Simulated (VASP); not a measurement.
# MgS (P6_3mc) in VASP: phonons with LDA

Aim: the phonons of MgS with LDA.

All numbers are computed with VASP 6.6.1; they aren't measurements. Logs are shortened: lines on timing, memory, paths and dates and some standing lists are left out, and cuts for length are marked.

### Step 1. Starting point

Symmetry: P6_3mc, No. 186, hexagonal system. Conventional cell: a = 3.984 Å, b = 3.984 Å, c = 6.356 Å, α = 90.00°, β = 90.00°, γ = 120.00°. Mg (site symmetry 3m) has 4 S at 2.42 to 2.43 Å as nearest neighbours. S (site symmetry 3m) is surrounded by 4 Mg at 2.42 to 2.43 Å.

The cell comes from a database or a generator and needn't be the stable form of this composition.

### Step 2. Phonons, LDA

Contents of INCAR:

```
SYSTEM = MgS
PREC = Accurate
ENCUT = 520
EDIFF = 1E-8
ISMEAR = 0
SIGMA = 0.01
LREAL = .FALSE.
LASPH = .TRUE.
NELM = 60
ALGO = Normal
ISIF = 2
LWAVE = .FALSE.
LCHARG = .FALSE.
NBANDS = 16
IBRION = 8
NSW = 1
LEPSILON = .TRUE.
```

Contents of KPOINTS:

```
regular mesh
0
G
  6 6 4
  0 0 0
```

Contents of POSCAR:

```
MgS
1.0
    3.9840645695      0.0000000000      0.0000000000
   -1.9920322847      3.4503011275      0.0000000000
    0.0000000000      0.0000000000      6.3562908600
Mg S
2 2
Direct
    0.6666666667      0.3333333333      0.4965391840
    0.3333333333      0.6666666667      0.9965391840
    0.3333333333      0.6666666667      0.3784598155
    0.6666666667      0.3333333333      0.8784598155
```

Potentials or basis: VASP PAW LDA potentials, release 64 (Mg, S).

Launch:

```console
cat potpaw_LDA.64/Mg/POTCAR potpaw_LDA.64/S/POTCAR > POTCAR
mpirun -np 1 vasp_std > vasp.out
```

OUTCAR:

```text
SYSTEM = MgS
   PREC = Accurate
   ENCUT = 520
   EDIFF = 1E-8
   ISMEAR = 0
   LREAL = .FALSE.
   LASPH = .TRUE.
   NELM = 60
   ISIF = 2
   IBRION = 8
   NSW = 1
   LEPSILON = .TRUE.

 ion  position               nearest neighbor table
   1  0.667  0.333  0.497-   3 2.42   3 2.42   3 2.42   4 2.43
   2  0.333  0.667  0.997-   4 2.42   4 2.42   4 2.42   3 2.43
   3  0.333  0.667  0.378-   1 2.42   1 2.42   1 2.42   2 2.43
   4  0.667  0.333  0.878-   2 2.42   2 2.42   2 2.42   1 2.43

  LATTYP: Found a hexagonal cell.
 ALAT       =     3.9840645695
 C/A-ratio  =     1.5954286757

  Lattice vectors:

 A1 = (   3.9840645695,   0.0000000000,   0.0000000000)
 A2 = (  -1.9920322847,   3.4503011275,   0.0000000000)
 A3 = (   0.0000000000,   0.0000000000,   6.3562908600)

Analysis of symmetry for initial positions (statically):
=====================================================================
 Subroutine PRICEL returns:
 Original cell was already a primitive cell.

 Routine SETGRP: Setting up the symmetry group for a
 hexagonal supercell.

 Subroutine GETGRP returns: Found 12 space group operations
 (whereof  6 operations were pure point group operations)
 out of a pool of 24 trial point group operations.

The static configuration has the point symmetry C_3v.
 The point group associated with its full space group is C_6v.

Analysis of symmetry for dynamics (positions and initial velocities):
=====================================================================
 Subroutine PRICEL returns:
 Original cell was already a primitive cell.

 Routine SETGRP: Setting up the symmetry group for a
 hexagonal supercell.

 Subroutine GETGRP returns: Found 12 space group operations
 (whereof  6 operations were pure point group operations)
 out of a pool of 24 trial point group operations.

The dynamic configuration has the point symmetry C_3v.
 The point group associated with its full space group is C_6v.

 Subroutine INISYM returns: Found 12 space group operations
 (whereof  6 operations are pure point group operations),
 and found     1 'primitive' translations

----------------------------------------------------------------------------------------

                                     Primitive cell

  volume of cell :      87.3750

  direct lattice vectors                    reciprocal lattice vectors
     3.984064570  0.000000000  0.000000000     0.250999948  0.144914888  0.000000000
    -1.992032285  3.450301127  0.000000000     0.000000000  0.289829775  0.000000000
     0.000000000  0.000000000  6.356290860     0.000000000  0.000000000  0.157324456

  length of vectors
     3.984064570  3.984064569  6.356290860     0.289829775  0.289829775  0.157324456

  position of ions in fractional coordinates (direct lattice)
     0.666666667  0.333333333  0.496539184
     0.333333333  0.666666667  0.996539184
     0.333333333  0.666666667  0.378459816
     0.666666667  0.333333333  0.878459816

  ion indices of the primitive-cell ions
   primitive index   ion index
                 1           1
                 2           2
                 3           3
                 4           4
[... 584 lines left out ...]
     0.00000 -0.00000 -0.35961

[... ionic steps 4 to 9 ...]

--------------------------------------- Ionic step       10  -------------------------------------------

------------------------ aborting loop because EDIFF is reached ----------------------------------------

[... ionic steps 11 to 11 ...]

--------------------------------------- Ionic step       12  -------------------------------------------

 Free energy of the ion-electron system (eV)
  ---------------------------------------------------
  ---------------------------------------------------
  free energy    TOTEN  =        -0.12407424 eV

  energy without entropy =       -0.12407424

------------------------ aborting loop because EDIFF is reached ----------------------------------------

 INTERNAL STRAIN TENSOR  FOR ION    3  DIRECTION 3   (eV/Angst):
 -----------------------------------------------------------------------------
     3.87530  0.00000 -0.00000
     0.00000  3.87530  0.00000
    -0.00000 -0.00000 -8.42844

 MACROSCOPIC STATIC DIELECTRIC TENSOR (including local field effects in DFT)
 ------------------------------------------------------
           4.156723     0.000000     0.000000
           0.000000     4.156723     0.000000
           0.000000    -0.000000     4.247283
 ------------------------------------------------------

 PIEZOELECTRIC TENSOR (including local field effects)  for field in x, y, z        (e  Angst)
          XX          YY          ZZ          XY          YZ          ZX
  --------------------------------------------------------------------------------
  x     0.00000     0.00000    -0.00000     0.00000     0.00000     1.12659
  y    -0.00000    -0.00000    -0.00000     0.00000     1.12659     0.00000
  z     1.09165     1.09165    -1.96111     0.00000     0.00000    -0.00000

 PIEZOELECTRIC TENSOR (including local field effects)  for field in x, y, z        (C/m^2)
          XX          YY          ZZ          XY          YZ          ZX
  --------------------------------------------------------------------------------
  x     0.00000     0.00000    -0.00000     0.00000     0.00000     0.20658
  y    -0.00000    -0.00000    -0.00000     0.00000     0.20658     0.00000
  z     0.20017     0.20017    -0.35961     0.00000     0.00000    -0.00000

 BORN EFFECTIVE CHARGES (including local field effects) (in |e|, cummulative output)
 ---------------------------------------------------------------------------------
 ion    1
    1     1.86850     0.00000    -0.00000
    2     0.00000     1.86850     0.00000
    3     0.00000    -0.00000     1.94090
 ion    2
    1     1.86850     0.00000     0.00000
    2     0.00000     1.86850    -0.00000
    3    -0.00000    -0.00000     1.94090
 ion    3
    1    -1.86850    -0.00000     0.00000
    2    -0.00000    -1.86850    -0.00000
    3     0.00000     0.00000    -1.94090
 ion    4
    1    -1.86850    -0.00000    -0.00000
    2    -0.00000    -1.86850     0.00000
    3    -0.00000     0.00000    -1.94090

 INTERNAL STRAIN TENSOR FOR ION    4 for displacements in x,y,z  (eV/Angst):
          X           Y           Z          XY          YZ          ZX
  --------------------------------------------------------------------------------
  x     0.00000    -0.00000    -0.00000     6.69536     0.00000     3.94302
  y     6.69536    -6.69536    -0.00000    -0.00000     3.83094     0.00000
  z     3.87530     3.87530    -8.42844     0.00000     0.00000     0.00000

 SECOND DERIVATIVES (NOT SYMMETRIZED)
 ------------------------------------
               1X          1Y          1Z          2X          2Y          2Z          3X          3Y          3Z          4X          4Y          4Z
  1X    -6.207510   -0.000000    0.000000   -0.002268   -0.000000    0.000000    5.967595    0.000000    0.000000    0.242183    0.000000    0.000000
  1Y    -0.000000   -6.207510    0.000000   -0.000000   -0.002268    0.000000    0.000000    5.967595    0.000000    0.000000    0.242183    0.000000
  1Z     0.000000    0.000000   -7.165114   -0.000000    0.000000    1.696474    0.000000    0.000000    1.719728    0.000000    0.000000    3.748912
  2X    -0.002268   -0.000000    0.000000   -6.207510   -0.000000   -0.000000    0.242183    0.000000   -0.000000    5.967595    0.000000   -0.000000
  2Y    -0.000000   -0.002268   -0.000000   -0.000000   -6.207510    0.000000    0.000000    0.242183   -0.000000    0.000000    5.967595    0.000000
  2Z     0.000000   -0.000000    1.696474    0.000000    0.000000   -7.165114   -0.000000   -0.000000    3.748912    0.000000   -0.000000    1.719728
  3X     5.970612    0.000000   -0.000000    0.245055    0.000000    0.000000   -6.470187   -0.000000   -0.000000    0.254520    0.000000    0.000000
  3Y     0.000000    5.970612    0.000000    0.000000    0.245055    0.000000   -0.000000   -6.470187   -0.000000    0.000000    0.254520   -0.000000
  3Z    -0.000000    0.000000    1.723731   -0.000000    0.000000    3.742709    0.000000   -0.000000   -7.693696    0.000000    0.000000    2.227256
  4X     0.245055    0.000000   -0.000000    5.970612    0.000000    0.000000    0.254520    0.000000    0.000000   -6.470187   -0.000000    0.000000
  4Y     0.000000    0.245055   -0.000000    0.000000    5.970612    0.000000    0.000000    0.254520    0.000000   -0.000000   -6.470187    0.000000
  4Z     0.000000   -0.000000    3.742709    0.000000   -0.000000    1.723731   -0.000000    0.000000    2.227256   -0.000000    0.000000   -7.693696

 Eigenvectors and eigenvalues of the dynamical matrix
 ----------------------------------------------------

   1 f  =   10.479371 THz    65.843830 2PiTHz  349.554189 cm-1    43.339176 meV
             X         Y         Z           dx          dy          dz
      1.992032  1.150100  3.156147     0.393613    0.359683   -0.000000
     -0.000000  2.300201  6.334293     0.393613    0.359683    0.000000
     -0.000000  2.300201  2.405601    -0.342847   -0.313293    0.000000
      1.992032  1.150100  5.583746    -0.342847   -0.313293    0.000000
[... 71 lines left out ...]
  12 f/i=    0.002460 THz     0.015456 2PiTHz    0.082054 cm-1     0.010173 meV
             X         Y         Z           dx          dy          dz
      1.992032  1.150100  3.156147    -0.148857   -0.439930   -0.000000
     -0.000000  2.300201  6.334293    -0.148857   -0.439930   -0.000000
     -0.000000  2.300201  2.405601    -0.170899   -0.505071   -0.000000
      1.992032  1.150100  5.583746    -0.170899   -0.505071   -0.000000

--------------------------------------------------------------------------------------------------------

 MACROSCOPIC STATIC DIELECTRIC TENSOR IONIC CONTRIBUTION
 ------------------------------------------------------
           2.327618     0.000000    -0.000000
           0.000000     2.327618     0.000000
          -0.000000     0.000000     2.853784
 ------------------------------------------------------

 ELASTIC MODULI CONTR FROM IONIC RELAXATION (kBar)
 Direction    XX          YY          ZZ          XY          YZ          ZX
 --------------------------------------------------------------------------------
 XX        -345.3056    143.6995    219.3921     -0.0000      0.0000      0.0000
 YY         143.6995   -345.3056    219.3921     -0.0000     -0.0000     -0.0000
 ZZ         219.3921    219.3921   -477.4943      0.0000      0.0000      0.0000
 XY          -0.0000     -0.0000      0.0000   -244.5026      0.0000      0.0000
 YZ           0.0000     -0.0000      0.0000      0.0000    -85.7406     -0.0000
 ZX           0.0000     -0.0000      0.0000     -0.0000     -0.0000    -90.0939
 --------------------------------------------------------------------------------

 PIEZOELECTRIC TENSOR IONIC CONTR  for field in x, y, z        (C/m^2)
          XX          YY          ZZ          XY          YZ          ZX
  --------------------------------------------------------------------------------
  x     0.00000    -0.00000    -0.00000    -0.00000    -0.00000    -0.43090
  y     0.00000    -0.00000     0.00000     0.00000    -0.42036    -0.00000
  z    -0.50468    -0.50468     1.09842    -0.00000    -0.00000    -0.00000
```

It took 5.6 min on 1 thread of Intel Xeon 6975P-C (Granite Rapids), shared host; peak memory 0.43 GiB.

What came out:

* Electronic dielectric tensor (diagonal): 4.16, 4.16, 4.25
* Born charges (mean of the diagonal): Mg +1.89; S -1.89 e
* Highest phonon frequency at Γ, LO-TO splitting left out: 350 cm⁻¹

Phonon frequencies in cm⁻¹ (negative: imaginary):
```tsv
q point	frequencies
(0.000, 0.000, 0.000)	0 0 0 84 84 266 328 336 345 345 350 350
```

Electronic dielectric tensor:
```
4.16 0.00 0.00
0.00 4.16 0.00
0.00 0.00 4.25
```

Born effective charge tensors (e):
atom 1, Mg
```
1.87 0.00 0.00
0.00 1.87 0.00
0.00 0.00 1.94
```
atom 2, Mg
```
1.87 0.00 0.00
0.00 1.87 0.00
0.00 0.00 1.94
```
atom 3, S
```
-1.87  0.00  0.00
 0.00 -1.87  0.00
 0.00  0.00 -1.94
```
atom 4, S
```
-1.87  0.00  0.00
 0.00 -1.87  0.00
 0.00  0.00 -1.94
```
